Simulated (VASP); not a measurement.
# Ir3Rh (Pm-3m) in VASP: single point with PBEsol

Aim: the single point of Ir3Rh with PBEsol.

Everything below comes from runs of VASP 6.6.1. Logs are shortened: lines on timing, memory, paths and dates and some standing lists are left out, and cuts for length are marked.

## 1. The cell of the first run

The structure is cubic, space group Pm-3m (No. 221). The conventional cell has a = 3.840 Å, b = 3.840 Å, c = 3.840 Å, α = 90.00°, β = 90.00°, γ = 90.00°. Ir (site symmetry 4/mmm) has 8 Ir at 2.72 Å and 4 Rh at 2.72 Å within 3.6 Å. Within 3.6 Å of Rh (site symmetry m-3m) lie 12 Ir at 2.72 Å.

## 2. Single point, PBEsol

INCAR reads:

```
PREC = Accurate ; ENCUT = 500
EDIFF = 1E-6 ; ISMEAR = 1
SIGMA = 0.1 ; LREAL = False
LASPH = True ; NELM = 120
ALGO = Normal ; ISIF = 2
LWAVE = False ; LCHARG = True
GGA = PS ; LELF = True
LVHAR = True ; NBANDS = 29
GGA_COMPAT = False
```

KPOINTS reads:

```
regular mesh
0
Gamma
  6 6 6
```

POSCAR reads:

```
Ir3Rh
1.0
    3.8403400000      0.0000000000      0.0000000000
    0.0000000000      3.8403400000      0.0000000000
    0.0000000000      0.0000000000      3.8403400000
Ir Rh
3 1
Direct
    0.5000000000      0.0000000000      0.5000000000
    0.0000000000      0.5000000000      0.5000000000
    0.5000000000      0.5000000000      0.0000000000
    0.0000000000      0.0000000000      0.0000000000
```

Potentials or basis: VASP PAW PBE potentials, release 64 (Ir, Rh_pv).

Started as:

```bash
$ cat potpaw_PBE.64/Ir/POTCAR potpaw_PBE.64/Rh_pv/POTCAR > POTCAR
$ mpirun -np 1 vasp_std > vasp.out
```

OUTCAR:

```text
PREC = Accurate
   ENCUT = 500
   EDIFF = 1E-6
   ISMEAR = 1
   LREAL = False
   LASPH = True
   NELM = 120
   ISIF = 2
   GGA = PS

 ion  position               nearest neighbor table
   1  0.500  0.000  0.500-   2 2.72   3 2.72   4 2.72   3 2.72   4 2.72   2 2.72   3 2.72   3 2.72
                             2 2.72   4 2.72   4 2.72   2 2.72
   2  0.000  0.500  0.500-   1 2.72   3 2.72   4 2.72   3 2.72   4 2.72   1 2.72   4 2.72   4 2.72
                             1 2.72   3 2.72   3 2.72   1 2.72
   3  0.500  0.500  0.000-   1 2.72   2 2.72   4 2.72   1 2.72   2 2.72   1 2.72   4 2.72   1 2.72
                             2 2.72   4 2.72   2 2.72   4 2.72
   4  0.000  0.000  0.000-   1 2.72   2 2.72   3 2.72   1 2.72   2 2.72   2 2.72   3 2.72   2 2.72
                             1 2.72   3 2.72   1 2.72   3 2.72

  LATTYP: Found a simple cubic cell.
 ALAT       =     3.8403400000

  Lattice vectors:

 A1 = (   3.8403400000,   0.0000000000,   0.0000000000)
 A2 = (   0.0000000000,   3.8403400000,   0.0000000000)
 A3 = (   0.0000000000,   0.0000000000,   3.8403400000)

Analysis of symmetry for initial positions (statically):
=====================================================================
 Subroutine PRICEL returns:
 Original cell was already a primitive cell.

 Routine SETGRP: Setting up the symmetry group for a
 simple cubic supercell.

 Subroutine GETGRP returns: Found 48 space group operations
 (whereof 48 operations were pure point group operations)
 out of a pool of 48 trial point group operations.

The static configuration has the point symmetry O_h .

Analysis of symmetry for dynamics (positions and initial velocities):
=====================================================================
 Subroutine PRICEL returns:
 Original cell was already a primitive cell.

 Routine SETGRP: Setting up the symmetry group for a
 simple cubic supercell.

 Subroutine GETGRP returns: Found 48 space group operations
 (whereof 48 operations were pure point group operations)
 out of a pool of 48 trial point group operations.

The dynamic configuration has the point symmetry O_h .

 Subroutine INISYM returns: Found 48 space group operations
 (whereof 48 operations are pure point group operations),
 and found     1 'primitive' translations

----------------------------------------------------------------------------------------

                                     Primitive cell

  volume of cell :      56.6381

  direct lattice vectors                    reciprocal lattice vectors
     3.840340000  0.000000000  0.000000000     0.260393611  0.000000000  0.000000000
     0.000000000  3.840340000  0.000000000     0.000000000  0.260393611  0.000000000
     0.000000000  0.000000000  3.840340000     0.000000000  0.000000000  0.260393611

  length of vectors
     3.840340000  3.840340000  3.840340000     0.260393611  0.260393611  0.260393611

  position of ions in fractional coordinates (direct lattice)
     0.500000000  0.000000000  0.500000000
     0.000000000  0.500000000  0.500000000
     0.500000000  0.500000000  0.000000000
     0.000000000  0.000000000  0.000000000

  ion indices of the primitive-cell ions
   primitive index   ion index
                 1           1
                 2           2
                 3           3
                 4           4

----------------------------------------------------------------------------------------

 KPOINTS: regular mesh

Automatic generation of k-mesh.
 Grid dimensions read from file:
 generate k-points for:    6    6    6

 Generating k-lattice:

  Cartesian coordinates                     Fractional coordinates (reciprocal lattice)
     0.043398935  0.000000000  0.000000000     0.166666667  0.000000000  0.000000000
     0.000000000  0.043398935  0.000000000     0.000000000  0.166666667  0.000000000
     0.000000000  0.000000000  0.043398935     0.000000000  0.000000000  0.166666667

  Length of vectors
     0.043398935  0.043398935  0.043398935

  Shift w.r.t. Gamma in fractional coordinates (k-lattice)
     0.000000000  0.000000000  0.000000000

 Subroutine IBZKPT returns following result:
 ===========================================

 Found     20 irreducible k-points:

 Following reciprocal coordinates:
            Coordinates               Weight
  0.000000  0.000000  0.000000      1.000000
  0.166667  0.000000  0.000000      6.000000
  0.333333  0.000000  0.000000      6.000000
  0.500000  0.000000  0.000000      3.000000
  0.166667  0.166667  0.000000     12.000000
  0.333333  0.166667  0.000000     24.000000
[... 12 lines left out ...]
  0.500000  0.500000  0.333333      6.000000
  0.500000  0.500000  0.500000      1.000000
   k-points           NKPTS =     20   k-points in BZ     NKDIM =     20   number of bands    NBANDS=     29
   number of dos      NEDOS =    301   number of ions     NIONS =      4
   total plane-waves  NPLWV =  21952
   dimension x,y,z NGX =    28 NGY =   28 NGZ =   28
   dimension x,y,z NGXF=    56 NGYF=   56 NGZF=   56
   ions per type =               3   1
   NGX,Y,Z   is equivalent  to a cutoff of  12.12, 12.12, 12.12 a.u.
   NGXF,Y,Z  is equivalent  to a cutoff of  24.24, 24.24, 24.24 a.u.
 SYSTEM =  unknown system
   PREC   = accura    normal or accurate (medium, high low for compatibility)
   ISTART =      0    job   : 0-new  1-cont  2-samecut
   ICHARG =      2    charge: 1-file 2-atom 10-const
   ISPIN  =      1    spin polarized calculation?
   LNONCOLLINEAR =      F non collinear calculations
   LSORBIT =      F    spin-orbit coupling
   LASPH  =      T    aspherical Exc in radial PAW
   ENCUT  =  500.0 eV  36.75 Ry    6.06 a.u.   7.00  7.00  7.00*2*pi/ulx,y,z
   NELM   =    120;   NELMIN=  2; NELMDL= -5     # of ELM steps
   EDIFF  = 0.1E-05   stopping-criterion for ELM
   LREAL  =      F    real-space projection
   EDIFFG = 0.1E-04   stopping-criterion for IOM
   NSW    =      0    number of steps for IOM
   IBRION =     -1    ionic relax: 0-MD 1-quasi-New 2-CG
   NFREE  =      0    steps in history (QN), initial steepest desc. (CG)
   ISIF   =      2    stress and relaxation
   ISYM   =      2    0-nonsym 1-usesym 2-fastsym
   POTIM  = 0.5000    time-step for ionic-motion
   TEBEG  =    0.0;   TEEND  =   0.0 temperature during run
   PSTRESS=    0.0 pullay stress
   NELECT =      42.0000    total number of electrons
   NUPDOWN=      -1.0000    fix difference up-down
   EMIN   =  10.00;   EMAX   =-10.00  energy-range for DOS
   EFERMI =   0.00;   METHOD = LEGACY
   ISMEAR =     1;   SIGMA  =   0.10  broadening in eV -4-tet -1-fermi 0-gaus
   EFERMI_NEDOS =   21; number of points for ismear=-14 and -15
   IALGO  =     38    algorithm
   IMIX   =      4    mixing-type and parameters
     AMIX     =   0.40;   BMIX     =  1.00
     AMIX_MAG =   1.60;   BMIX_MAG =  1.00
  volume/ion in A,a.u.               =      14.16        95.55
  Fermi-wavevector in a.u.,A,eV,Ry     =   1.481795  2.800187 29.874553  2.195718
  Thomas-Fermi vector in A             =   2.595661
   LORBIT       =      0    0 simple, 1 ext, 2 COOP (PROOUT), +10 PAW based schemes
   GGA     = PS    functional components
   LHFCALC =     F    Hartree Fock is set to
   AEXX    =    0.0000 exact exchange contribution
   IVDW    =     0    specifies the selected vdW correction
   LEPSILON=     F    determine dielectric tensor
   LRPA    =     F    only Hartree local field effects (RPA)
 non-spin polarized calculation
 Methfessel and Paxton  Order N= 1 SIGMA  =   0.10
  energy-cutoff  :      500.00
  volume of cell :       56.64
 maximum number of plane-waves:      1472
   NGX = 15   NGY = 15   NGZ = 15

 number of electron      42.0000003 magnetization

 Free energy of the ion-electron system (eV)
  ---------------------------------------------------
  ext. energy  EPLUGINS =         0.00000000
  ---------------------------------------------------
  free energy    TOTEN  =       -37.68938209 eV

  energy without entropy =      -37.68420761  energy(sigma->0) =      -37.68765727

 E-fermi :  10.4826     XC(G=0): -14.0863

 val. band max:       10.4737610653   @ k =   0.3333   0.3333   0.0000
 cond. band min:      10.4884901136   @ k =   0.3333   0.3333   0.1667
 fundamental gap:      0.0147290483
 Fermi energy:        10.4825962700

 k-point     1 :       0.0000    0.0000    0.0000
  band No.  band energies     occupation
      1     -36.5654      2.00000
      2     -36.5654      2.00000
      3     -36.5654      2.00000
      4       0.0348      2.00000
      5       2.9273      2.00000
      6       3.0747      2.00000
[... 21 lines left out ...]
     28      20.7245      0.00000
     29      20.7245      0.00000

 k-point     2 :       0.1667    0.0000    0.0000
  band No.  band energies     occupation
      1     -36.5682      2.00000
      2     -36.5660      2.00000
      3     -36.5660      2.00000
      4       0.4302      2.00000
      5       3.1722      2.00000
      6       3.2882      2.00000
[... 21 lines left out ...]
     28      19.9629      0.00000
     29      20.6522      0.00000

 k-point     3 :       0.3333    0.0000    0.0000
  band No.  band energies     occupation
      1     -36.5738      2.00000
      2     -36.5672      2.00000
      3     -36.5672      2.00000
      4       1.5076      2.00000
      5       3.5058      2.00000
      6       3.9521      2.00000
[... 21 lines left out ...]
     28      19.1453      0.00000
     29      19.9430      0.00000

 k-point     4 :       0.5000    0.0000    0.0000
  band No.  band energies     occupation
      1     -36.5766      2.00000
      2     -36.5678      2.00000
      3     -36.5678      2.00000
      4       2.5352      2.00000
      5       3.3258      2.00000
      6       4.4185      2.00000
[... 469 lines left out ...]
     28      17.1919      0.00000
     29      17.9301      0.00000

 k-point    19 :       0.5000    0.5000    0.3333
  band No.  band energies     occupation
      1     -36.5705      2.00000
      2     -36.5705      2.00000
      3     -36.5697      2.00000
      4       3.0129      2.00000
      5       3.0129      2.00000
      6       3.0281      2.00000
[... 21 lines left out ...]
     28      18.1124      0.00000
     29      18.1198      0.00000

 k-point    20 :       0.5000    0.5000    0.5000
  band No.  band energies     occupation
      1     -36.5696      2.00000
      2     -36.5696      2.00000
      3     -36.5696      2.00000
      4       2.7628      2.00000
      5       2.7628      2.00000
      6       2.7628      2.00000
[... 21 lines left out ...]
     28      17.4570      0.00000
     29      17.4570      0.00000

------------------------ aborting loop because EDIFF is reached ----------------------------------------

  FORCE on cell =-STRESS in cart. coord.  units (eV):
  Direction    XX          YY          ZZ          XY          YZ          ZX
  --------------------------------------------------------------------------------------
  -------------------------------------------------------------------------------------
  Total       -2.1686507     -2.1686507     -2.1686507      0.0000000      0.0000000      0.0000000
  in kB      -61.3466937    -61.3466937    -61.3466937      0.0000000      0.0000000      0.0000000
  external PRESSURE =     -61.3466937 kB  Pullay stress =       0.0000000 kB

 VOLUME and BASIS-vectors are now :
 -----------------------------------------------------------------------------
  energy-cutoff  :      500.00
  volume of cell :       56.64
      direct lattice vectors                 reciprocal lattice vectors
     3.840340000  0.000000000  0.000000000     0.260393611  0.000000000  0.000000000
     0.000000000  3.840340000  0.000000000     0.000000000  0.260393611  0.000000000
     0.000000000  0.000000000  3.840340000     0.000000000  0.000000000  0.260393611

 POSITION                                       TOTAL-FORCE (eV/Angst)
 -----------------------------------------------------------------------------------
      1.92017      0.00000      1.92017         0.000000      0.000000      0.000000
      0.00000      1.92017      1.92017         0.000000      0.000000      0.000000
      1.92017      1.92017      0.00000         0.000000      0.000000      0.000000
      0.00000      0.00000      0.00000         0.000000      0.000000      0.000000
 -----------------------------------------------------------------------------------
    total drift:                               -0.000000      0.000000      0.000000

  FREE ENERGIE OF THE ION-ELECTRON SYSTEM (eV)
  ---------------------------------------------------
  free  energy   TOTEN  =       -37.6893820920 eV

  energy  without entropy=      -37.6842076137  energy(sigma->0) =      -37.68765727
```

It took 20 s on 1 thread of Intel Xeon 8481C, shared host; peak memory 0.17 GiB.

Results:

| Quantity | Value |
| --- | --- |
| Free energy | -37.6894 eV |
| Pressure | -6.1 GPa |
| Band gap on the k mesh | zero (bands 21 and 22 overlap by 2.26 eV) |

Levels at points of the mesh, in eV from the Fermi level:
```
           k point  band 17  band 18  band 19  band 20  band 21  band 22  band 23  band 24  band 25  band 26
(0.00, 0.00, 0.00)     0.63     1.00     1.00     1.00     1.04     1.61     1.61     1.61     2.01     2.01
(0.50, 0.00, 0.00)    -1.88    -1.68    -1.68    -1.67    -1.59    -0.46    -0.08     0.99     1.62     8.40
(0.50, 0.50, 0.00)    -2.26    -2.26    -2.24    -1.45    -1.45    -1.23    -1.13     2.19     2.98     3.03
(0.50, 0.50, 0.50)    -0.39    -0.39    -0.39     0.57     0.57     0.57     0.65     0.65     1.05     1.05
```

Caveat: the cell stands under tension; the PAW data sets were made with another functional, which shifts forces and pressure a little; spin-orbit coupling is left out, which moves the levels of the heavy elements.
